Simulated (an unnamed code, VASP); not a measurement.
## Cross-check of TaC between VASP and the unnamed code

Aim: how closely do two programs agree when they are given the same cell, functional and k mesh? The cell is taken from a series of runs on this material, whose earlier steps may have relaxed, scaled, displaced or heated it; both programs get it as it stands.

Method: plane waves, with VASP 6.6.1 beside it; LDA, in the unnamed code.

### 1. Set-up

It takes space group R-3m (No. 166, trigonal). Conventional cell: a = 3.246 Å, b = 3.246 Å, c = 7.427 Å, α = 90.00°, β = 90.00°, γ = 120.00°. Nearest to C lie 6 Ta at 2.25 Å. Nearest to Ta lie 6 C at 2.25 Å. Farther neighbours are not listed.

### 2. The unnamed code: zone-centre phonons, LDA

The unnamed code runs on its PAW soft_1 files.

Second derivatives magnify differences that forces hide, and they need a tight electronic threshold.

Contents of input.yaml:

```yaml
crystal:
  lattice:
    - [-0.1007051182, 2.194454635, 2.194454635]
    - [2.194454635, -0.1007051182, 2.194454635]
    - [2.194454635, 2.194454635, -0.1007051182]
  atoms:
    - { symbol: C, position: [0.5, 0.5, 0.5] }
    - { symbol: Ta, position: [0.0, 0.0, 0.0] }
kpoints:
  mp_grid: { grid: [16, 16, 16] }
hamiltonian:
  xc: lda
  pseudopotentials: { kind: paw, paw: { folder: soft_1 }, xc_functional: pbe }
scf:
  occupations: { method: methfessel_paxton, width: 0.2 }
output:
  eigenvalues: true
phonons:
  method: dfpt
```

Command:

```bash
> dft run input.yaml --threads 4 --pin off --max-ram 10240MiB --backend cpu --events-out ev --progress --plain --runs-dir out
```

Numbers of over 12 decimals in the logs are rounded to 6 here.

The program printed:

```text
Engine: dft, x86_64-unknown-linux-gnu
Pseudopotentials: kind: paw
Pseudopotential: C, paw, valence charge 4, recommended cutoff 420 eV (normal), soft_1/C.paw
Pseudopotential: Ta, paw, valence charge 13, recommended cutoff 420 eV (normal), soft_1/Ta.paw
Functional definition: SPW92
  exchange = slater_x
  correlation = pw_c
Crystal: 2 atoms, lattice volume = 22.589 Å³
Basis set: ecut = 420 eV, 435 PW (Γ), exchange–correlation on 48×48×48 points (8 copies of the dense FFT grid, shifted against one another)
Bands: 13, of which v1, the nominal top of the filled ones, is band 9 counted from 1 (8 counted from 0)
Symmetry: 12 space group operations
k-points: 1098 of 4096 (irreducible under 2 space group operations, time reversal used)
Non-local potential: C, projectors of the file, l = 0: 2, l = 1: 2, l = 2: 1
Non-local potential: Ta, projectors of the file, l = 0: 3, l = 1: 2, l = 2: 2, l = 3: 1
PAW form: soft (Blöchl's): semilocal exchange-correlation on the pseudo side does not see the compensation charge
PAW frozen core: C, regenerated for the run's functional, and the local potential with it (the file was generated under x = pbe(κ = 0.804, μ = 0.219515), c = pbe(β = 0.066725))
PAW frozen core: Ta, regenerated for the run's functional, and the local potential with it (the file was generated under x = pbe(κ = 0.804, μ = 0.219515), c = pbe(β = 0.066725))
PAW one-centre angular grid: C, 110 points (default); XC on 64 Gauss nodes
PAW one-centre angular grid: Ta, 590 points (default); XC on 64 Gauss nodes
Initial density: superposition of atomic densities (chi_scale 0.1, normalization cell, long waves kept (reshape's long-wave potential 0.00 eV rms))
Initial wavefunctions: pseudopotential atomic-orbital guess
Functional: x = slater, c = lda
SCF iter   1: F=—  HF=-9928.456106 eV  |F-HF|=—  |Δ(HF+E_count)|=         —  Δρ=1.02e-1  dr2=3.40e0  ethr=3.10e-3  ⟨swp⟩=5.0  Hψ=154422  notcnv=0
automatic band count: the SCF goes on with 17 bands, as 13 were too few: they end inside the smearing window of the response
preconditioner: auto → none  [metal: Δε(μ)=0.019 eV  Ē_g=14.867 eV  σ=0.200 eV  W_gap=0.08  n_scr=8 (ndim 8)  ℏωp=23.4 eV  f_vac=0.000  D(μ)=0.61/eV (n_scr^D=0)  sad-step TF]
SCF iter   2: F=—  HF=-9928.086740 eV  |F-HF|=—  |Δ(HF+E_count)|=   3.69e-1  S|Δr|=    0.00e0  Δρ=7.64e-2  dr2=1.92e0  ethr=3.10e-3  ⟨swp⟩=1.4  Hψ=27935  notcnv=0  defer=411
SCF iter   3: F=—  HF=-9927.624084 eV  |F-HF|=—  |Δ(HF+E_count)|=   4.63e-1  S|Δr|=    0.00e0  Δρ=1.82e-2  dr2=1.04e-1  ethr=3.10e-3  ⟨swp⟩=2.1  Hψ=25819  notcnv=0  defer=411
SCF iter   4: F=—  HF=-9927.598151 eV  |F-HF|=—  |Δ(HF+E_count)|=   2.59e-2  S|Δr|=    0.00e0  Δρ=8.19e-4  dr2=7.92e-5  ethr=6.12e-4  ⟨swp⟩=1.1  Hψ=26606  notcnv=0  defer=2767
SCF iter   5: F=—  HF=-9927.598184 eV  |F-HF|=—  |Δ(HF+E_count)|=   3.30e-5  S|Δr|=    0.00e0  Δρ=9.70e-5  dr2=1.15e-6  ethr=4.66e-7  ⟨swp⟩=2.1  Hψ=21557  notcnv=0  defer=2848
SCF iter   6: F=—  HF=-9927.598184 eV  |F-HF|=—  |Δ(HF+E_count)|=   5.78e-7  S|Δr|=    0.00e0  Δρ=1.68e-5  dr2=3.70e-8  ethr=6.79e-9  ⟨swp⟩=2.0  Hψ=24009  notcnv=0  defer=3029
SCF iter   7: F=—  HF=-9927.598184 eV  |F-HF|=—  |Δ(HF+E_count)|=   3.62e-9  S|Δr|=    0.00e0  Δρ=2.90e-6  dr2=1.27e-9  ethr=2.18e-10  ⟨swp⟩=2.3  Hψ=23342  notcnv=0  defer=3029
SCF iter   8: F=—  HF=-9927.598184 eV  |F-HF|=—  |Δ(HF+E_count)|=  8.00e-11  S|Δr|=    0.00e0  Δρ=2.90e-7  dr2=1.00e-11  ethr=1.00e-12  ⟨swp⟩=10.0  Hψ=98793  notcnv=0
SCF iter   9: F=-9927.598184 eV  HF=-9927.598184 eV  |F-HF|=3.64e-12  |Δ(HF+E_count)|=  1.82e-12  S|Δr|=    0.00e0  Δρ=5.20e-8  dr2=4.82e-13  ethr=1.00e-12  ⟨swp⟩=4.9  Hψ=54176  notcnv=0
SCF 1 converged in 9 iterations: F = -9927.598184 eV  dr2 = 4.82e-13
  greatest PAW one-centre occupation: 0.999 electrons in one spin orbital (limit 2), on the Ta atom at site 1 (counted from 0), in its partial waves of l = 0
DFPT response loops at Γ: preconditioner auto → Kerker (q_TF=auto, 2.602 Å⁻¹) (partly filled bands, converged f_vac=0.000); β = 1.00, the filter's whole step (`scf.mixing.beta` (0.50) is not read by the response loops under this deck's `scf.mixing.preconditioner`; to damp them name `kerker` or `kerker_dos`, under which they read `scf.mixing.beta`, and type it under 1.00, their step now; both keys bind the ground state too); Broyden in place of MSR1
SCF converged after 9 iterations
Stability not checked: this state was not tested for a lower state beside it, because cold or Methfessel-Paxton smearing, or corrected tetrahedra, fill the levels in a way that the test cannot read (fill_not_monotonic; see scf.lower_state_search)
Free energy (F): -9927.598184 eV
Harris-Foulkes:  -9927.598184 eV  (|F-HF|=3.64e-12)
Internal energy: -9927.598792 eV  (E = F + TS)
E sigma→0 (E₀):  -9927.598336 eV
Entropy (-TS):   0.000609 eV (0.304 meV/atom)
Fermi energy:    19.072529 eV
--- Per-component energies (eV) ---
  E_band       = -78.402269
  E_kinetic    = 478.750609
  E_local      = -566.013302  (includes V_loc(G=0)·N_el)
  E_nonlocal   = 18.422446
  E_hartree    = 199.476564
  E_xc         = -365.844248
  E_vxc        = -292.677012  (∫ρ·V_xc dr)
  E_paw        = -8149.962860  (= ΣΔE_a)
  E_vpaw       = -115.838252  (= ΣTr[D̂ρ^β])
  E_aug_tail   = 0.000130  (compensation charges beyond the density's cutoff)
  E_ewald      = -1542.749961
  E_core_change = 0.321830  (= ΣΔE_core)
  E_smearing   = 0.000609  (= −TS)
  E_closure    = 0.000000  (closes the sum)
  Σ components = -9927.598184   (vs F -9927.598184, Δ=0.00e0)
--- Band table (eV; the first three rows and the last of 1098) ---
  k-point 0: bands = [... 5 lower, 17.4051, 17.4051, 18.4091, 18.5104, 18.5104, 18.9837, 19.7780, 19.7780, ... 4 higher]
  k-point 1: bands = [... 5 lower, 16.9475, 17.1825, 17.9593, 18.1888, 18.5876, 18.9700, 20.5248, 20.6285, ... 4 higher]
  k-point 2: bands = [... 5 lower, 16.0134, 16.4454, 17.0969, 18.2445, 18.7622, 19.4117, 21.8047, 21.8883, ... 4 higher]
  k-point 1097: bands = [... 5 lower, 10.6543, 13.3473, 13.3473, 22.0613, 22.0613, 22.9326, 24.0919, 29.1406, ... 4 higher]
--- Phonons (Γ-DFPT): 2 representative perturbations + reference, on 1098 of 4096 k-points (Σ response iterations 6) ---
  k mesh reduced under 2 symmetry operations, with k and −k counted as one. Each operation leaves every solved perturbation unchanged. A smaller set is not used because it would not reduce the number of displacements times k-points to solve
  ASR residual: 3.112e-5 → 0.000e0 eV/Å²; symmetrization residual: 1.600e-6 eV/Å²
  ASR residual per site (eV/Å²): 3.11e-5 2.83e-5
  Γ frequencies (cm⁻¹): 0.00 0.00 0.00 506.71 506.71 527.62
  non-analytic LO–TO correction: not included (Born effective charges unavailable; polar crystals: no LO–TO splitting at Γ)
```

Wall time 24 s (4 threads of Intel Xeon at 2.70GHz, shared host); peak memory 1.3 GiB.

### 3. VASP: zone-centre phonons, LDA

The same cell, functional (in two slightly different forms), mesh and smearing now go to VASP, with its own data sets.

Lines of VASP's logs that name or quote its potential files are left out.

Contents of INCAR:

```
SYSTEM = TaC
PREC = Accurate
ENCUT = 600
EDIFF = 1E-08
NELM = 120
ISMEAR = 1
SIGMA = 0.2
LREAL = .FALSE.
ALGO = Normal
GGA = CA
NBANDS = 13
LASPH = .TRUE.
LORBIT = 11
LWAVE = .FALSE.
LCHARG = .FALSE.
ISIF = 2
IBRION = 8
GGA_COMPAT = .FALSE.
KPAR = 2
```

Contents of POSCAR:

```
TaC
1.0
   -0.1007051182      2.1944546350      2.1944546350
    2.1944546350     -0.1007051182      2.1944546350
    2.1944546350      2.1944546350     -0.1007051182
C Ta
1 1
Direct
    0.5000000000      0.5000000000      0.5000000000
    0.0000000000      0.0000000000      0.0000000000
```

Contents of KPOINTS:

```
Automatic mesh
0
Gamma
16 16 16
0 0 0
```

The projector-augmented-wave data sets are C and Ta_pv (LDA family, release 64).

Command:

```bash
> mpirun -np 2 vasp_std
```

The program printed:

```text
[banner, memory and clock lines left out]
running    2 mpi-ranks, on    1 nodes
 distrk:  each k-point on    1 cores,    2 groups
 distr:  one band on    1 cores,    1 groups

 POSCAR found type information on POSCAR C Ta
 POSCAR found :  2 types and       2 ions
 LDA part: xc-table for (Slater(with rela. corr.)+CA(PZ))
 , standard interpolation
 POSCAR, INCAR and KPOINTS ok, starting setup
 FFT: planning ... GRIDC
 FFT: planning ... GRID_SOFT
 FFT: planning ... GRID
 WAVECAR not read
 entering main loop
       N       E                     dE             d eps       ncg     rms          rms(c)
DAV:   1     0.860993569562E+02    0.86099E+02   -0.86522E+03 10842   0.125E+03
DAV:   2    -0.245941899247E+02   -0.11069E+03   -0.10556E+03 12821   0.315E+02
DAV:   3    -0.276453161356E+02   -0.30511E+01   -0.30182E+01 13638   0.466E+01
DAV:   4    -0.276706993619E+02   -0.25383E-01   -0.25351E-01 11742   0.449E+00
DAV:   5    -0.276708775359E+02   -0.17817E-03   -0.17817E-03 13566   0.354E-01    0.233E+01
DAV:   6    -0.242736543345E+02    0.33972E+01   -0.96561E+00 12696   0.271E+01    0.837E+00
DAV:   7    -0.242099464223E+02    0.63708E-01   -0.47747E-01 12437   0.541E+00    0.557E+00
DAV:   8    -0.241754732289E+02    0.34473E-01   -0.12703E-01 12897   0.262E+00    0.101E+00
DAV:   9    -0.241702793387E+02    0.51939E-02   -0.14118E-02 12712   0.736E-01    0.118E-01
DAV:  10    -0.241702237563E+02    0.55582E-04   -0.74202E-04 13394   0.326E-01    0.482E-02
DAV:  11    -0.241701631795E+02    0.60577E-04   -0.12663E-04 12895   0.944E-02    0.698E-03
DAV:  12    -0.241701641062E+02   -0.92673E-06   -0.94926E-06 12407   0.272E-02    0.339E-03
DAV:  13    -0.241701641324E+02   -0.26175E-07   -0.97768E-08 13918   0.262E-03    0.281E-03
DAV:  14    -0.241701640899E+02    0.42516E-07   -0.86232E-08 13067   0.205E-03    0.412E-04
DAV:  15    -0.241701640897E+02    0.17985E-09   -0.55798E-09  6116   0.600E-04
   1 F= -.24170164E+02 E0= -.24170333E+02  d E =0.506578E-03
 Linear response reoptimize wavefunctions to high precision
DAV:   1    -0.241701640897E+02   -0.22737E-11   -0.37312E-10  6776   0.173E-04
 Linear response DOF=           2
 Linear response progress:
  Degree of freedom:   1/  2
       N       E                     dE             d eps       ncg     rms          rms(c)
RMM:   1    -0.123238972913E+00   -0.12324E+00    0.26842E-02 63319   0.212E+00
RMM:   2    -0.118563020986E+00    0.46760E-02   -0.34117E-03 49566   0.400E-01    0.151E-01
RMM:   3    -0.118852002683E+00   -0.28898E-03   -0.86962E-04 44186   0.182E-01    0.703E-02
RMM:   4    -0.119675826611E+00   -0.82382E-03   -0.44856E-04 46655   0.125E-01    0.165E-02
RMM:   5    -0.119701920184E+00   -0.26094E-04   -0.18410E-05 51406   0.330E-02    0.315E-03
RMM:   6    -0.119708877637E+00   -0.69575E-05   -0.14015E-06 51500   0.765E-03    0.125E-03
RMM:   7    -0.119700211255E+00    0.86664E-05   -0.17629E-07 53393   0.239E-03    0.232E-04
RMM:   8    -0.119701945464E+00   -0.17342E-05   -0.34771E-08 55514   0.764E-04    0.121E-04
RMM:   9    -0.119701305962E+00    0.63950E-06    0.46155E-09 54982   0.255E-04    0.198E-05
RMM:  10    -0.119701112580E+00    0.19338E-06   -0.92637E-09 59389   0.864E-05    0.884E-06
RMM:  11    -0.119701167191E+00   -0.54611E-07   -0.65243E-09 57263   0.271E-05    0.185E-06
RMM:  12    -0.119701177579E+00   -0.10389E-07    0.42930E-10 53264   0.951E-06    0.595E-07
RMM:  13    -0.119701174254E+00    0.33253E-08   -0.25766E-09 35661   0.378E-06    0.374E-07
 first order change of Fermi-energy  -0.21828E-04
 force on displaced ion       1 direction 1 : -11.010  -0.289  -0.289
 Linear response progress:
  Degree of freedom:   2/  2
       N       E                     dE             d eps       ncg     rms          rms(c)
RMM:   1    -0.141362176864E+00   -0.14136E+00    0.10924E+01 29171   0.263E+01
RMM:   2    -0.170438929611E+00   -0.29077E-01   -0.30439E-02 45938   0.164E+00    0.118E-01
RMM:   3    -0.169445481358E+00    0.99345E-03   -0.14519E-03 53343   0.254E-01    0.570E-02
RMM:   4    -0.168752109668E+00    0.69337E-03   -0.23700E-04 57851   0.111E-01    0.212E-02
RMM:   5    -0.168539892613E+00    0.21222E-03   -0.27013E-05 58058   0.281E-02    0.414E-03
RMM:   6    -0.168532368585E+00    0.75240E-05   -0.44610E-06 57575   0.951E-03    0.110E-03
RMM:   7    -0.168528751131E+00    0.36175E-05   -0.26995E-06 60079   0.328E-03    0.422E-04
RMM:   8    -0.168529905927E+00   -0.11548E-05   -0.10829E-06 60245   0.138E-03    0.159E-04
RMM:   9    -0.168531182688E+00   -0.12768E-05   -0.71570E-07 60920   0.654E-04    0.556E-05
RMM:  10    -0.168531813249E+00   -0.63056E-06   -0.38681E-07 54936   0.375E-04    0.194E-05
RMM:  11    -0.168531963911E+00   -0.15066E-06   -0.18226E-07 62401   0.199E-04    0.971E-06
RMM:  12    -0.168532031370E+00   -0.67460E-07   -0.12394E-07 60886   0.110E-04    0.215E-06
RMM:  13    -0.168532051957E+00   -0.20587E-07   -0.57124E-08 58650   0.658E-05    0.146E-06
RMM:  14    -0.168532097681E+00   -0.45724E-07   -0.43998E-08 55460   0.434E-05    0.816E-07
RMM:  15    -0.168532087944E+00    0.97370E-08   -0.17806E-08 48638   0.260E-05    0.604E-07
 first order change of Fermi-energy   0.36889E-03
 force on displaced ion       2 direction 1 : -11.014  -0.289  -0.289
 Linear response finished
```

OUTCAR, selected parts (step 3):

```text
ion  position               nearest neighbor table
   1  0.500  0.500  0.500-   2 2.25   2 2.25   2 2.25   2 2.25   2 2.25   2 2.25
   2  0.000  0.000  0.000-   1 2.25   1 2.25   1 2.25   1 2.25   1 2.25   1 2.25

  LATTYP: Found a trigonal (rhomboedric) cell.
 ALAT       =     3.1050609996
 COS(alpha) =     0.4536316084

 Subroutine GETGRP returns: Found 12 space group operations
 (whereof 12 operations were pure point group operations)

The static configuration has the point symmetry D_3d.

 Found    417 irreducible k-points:

   k-points           NKPTS =    417   k-points in BZ     NKDIM =    417   number of bands    NBANDS=     13

   dimension x,y,z NGX =    28 NGY =   28 NGZ =   28
   dimension x,y,z NGXF=    56 NGYF=   56 NGZF=   56

   ENCUT  =  600.0 eV  44.10 Ry    6.64 a.u.   6.20  6.20  6.20*2*pi/ulx,y,z

   NELECT =      15.0000    total number of electrons

 k-points in reciprocal lattice and weights: Automatic mesh
   0.00000000  0.00000000  0.00000000       0.000
   0.06250000  0.00000000 -0.00000000       0.001
   0.12500000  0.00000000 -0.00000000       0.001
   0.18750000  0.00000000  0.00000000       0.001
   0.25000000  0.00000000 -0.00000000       0.001
   0.31250000  0.00000000  0.00000000       0.001
   0.37500000  0.00000000  0.00000000       0.001
   0.43750000  0.00000000 -0.00000000       0.001
   0.50000000  0.00000000 -0.00000000       0.001
[...]
-0.43750000  0.50000000  0.43750000       0.001
   0.50000000  0.50000000  0.50000000       0.000

 average (electrostatic) potential at core
       1 -51.1420       2 -35.9338

  Total       -2.0257725     -2.0257725     -2.0257725      1.1115172      1.1115172      1.1115172
  in kB     -143.6812084   -143.6812084   -143.6812084     78.8361654     78.8361654     78.8361654
  external PRESSURE =    -143.6812084 kB  Pullay stress =       0.0000000 kB

  energy-cutoff  :      600.00
  volume of cell :       22.59
      direct lattice vectors                 reciprocal lattice vectors
    -0.100705118  2.194454635  2.194454635    -0.212733728  0.222965790  0.222965790
     2.194454635 -0.100705118  2.194454635     0.222965790 -0.212733728  0.222965790
     2.194454635  2.194454635 -0.100705118     0.222965790  0.222965790 -0.212733728

 POSITION                                       TOTAL-FORCE (eV/Angst)
 -----------------------------------------------------------------------------------
      2.14410      2.14410      2.14410        -0.000000      0.000000      0.000000
      0.00000      0.00000      0.00000         0.000000     -0.000000     -0.000000
 -----------------------------------------------------------------------------------
    total drift:                                0.000000      0.000000      0.000000

 Eigenvectors and eigenvalues of the dynamical matrix
 ----------------------------------------------------

   1 f  =   15.856776 THz    99.631063 2PiTHz  528.925118 cm-1    65.578327 meV
             X         Y         Z           dx          dy          dz
      2.144102  2.144102  2.144102     0.559087    0.559087    0.559087
      0.000000  0.000000  0.000000    -0.144067   -0.144067   -0.144067

   2 f  =   15.252947 THz    95.837090 2PiTHz  508.783531 cm-1    63.081090 meV
             X         Y         Z           dx          dy          dz
      2.144102  2.144102  2.144102     0.395335    0.395335   -0.790669
      0.000000  0.000000  0.000000    -0.101868   -0.101868    0.203737

   3 f  =   15.252947 THz    95.837090 2PiTHz  508.783531 cm-1    63.081090 meV
             X         Y         Z           dx          dy          dz
      2.144102  2.144102  2.144102    -0.684740    0.684740    0.000000
      0.000000  0.000000  0.000000     0.176441   -0.176441    0.000000

   4 f/i=    0.000522 THz     0.003281 2PiTHz    0.017417 cm-1     0.002159 meV
             X         Y         Z           dx          dy          dz
      2.144102  2.144102  2.144102    -0.079462    0.202199   -0.122737
      0.000000  0.000000  0.000000    -0.308380    0.784702   -0.476321

   5 f/i=    0.000522 THz     0.003281 2PiTHz    0.017417 cm-1     0.002159 meV
             X         Y         Z           dx          dy          dz
      2.144102  2.144102  2.144102    -0.187602    0.024984    0.162617
      0.000000  0.000000  0.000000    -0.728052    0.096961    0.631091

   6 f/i=    0.000637 THz     0.003999 2PiTHz    0.021232 cm-1     0.002632 meV
             X         Y         Z           dx          dy          dz
      2.144102  2.144102  2.144102    -0.144067   -0.144067   -0.144067
      0.000000  0.000000  0.000000    -0.559087   -0.559087   -0.559087

 ELASTIC MODULI CONTR FROM IONIC RELAXATION (kBar)
 Direction    XX          YY          ZZ          XY          YZ          ZX
 --------------------------------------------------------------------------------
 XX           0.0000      0.0000      0.0000      0.0000      0.0000      0.0000
 YY           0.0000      0.0000      0.0000      0.0000      0.0000      0.0000
 ZZ           0.0000      0.0000      0.0000      0.0000      0.0000      0.0000
 XY           0.0000      0.0000      0.0000      0.0000      0.0000      0.0000
 YZ           0.0000      0.0000      0.0000      0.0000      0.0000      0.0000
 ZX           0.0000      0.0000      0.0000      0.0000      0.0000      0.0000
 --------------------------------------------------------------------------------
```

### 4. Comparison

Known differences besides the potentials themselves: the two LDA forms differ slightly; the data sets hold 17 valence electrons in the unnamed code (on its PAW soft_1 files) and 15 in VASP; the cutoff is 420 eV in the unnamed code and 600 eV in VASP; VASP's log shows a relativistic correction to its local exchange, the unnamed code's none. Total energies have different zeros and are not compared.

The two programs side by side:

```tsv
quantity	unnamed code	VASP	difference
optical mode 1 to 2 (cm⁻¹)	506.7	508.8	-0.41 %
optical mode 3 (cm⁻¹)	527.6	528.9	-0.25 %
```

Modes are paired by rising frequency, not by their patterns, so a pair may set unlike modes beside each other; they are those without the splitting of longitudinal modes.

### 5. Summary of results

```json
{"r.m.s. difference of the optical zone-centre modes, each program's sorted by frequency (zone-centre phonons, LDA)": "1.9 cm⁻¹"}
```

In words: The r.m.s. difference of the optical zone-centre modes, each program's sorted by frequency is 1.9 cm⁻¹ (zone-centre phonons, LDA). The data sets hold unlike numbers of valence electrons (17 in the unnamed code and 15 in VASP), so part of the differences may come from the potentials. Such differences can come from data sets, numerical settings and the points named under the comparisons, not from the functional's error against experiment.

[Lines on the potential files, build, host, timing and source positions are cut from VASP's logs without a mark.]

[Logs are printed without paths, hosts, clocks, repeated set-up lines and the standing remarks that a program may print on its own settings, such as how far it seeks lower states.]

[Hosts, paths, dates, database ids (printed as entryN), source tags and the programs' standing remarks are cut or masked in the printed files.]

[VASP runs that did not converge can be left out without a line of their own.]
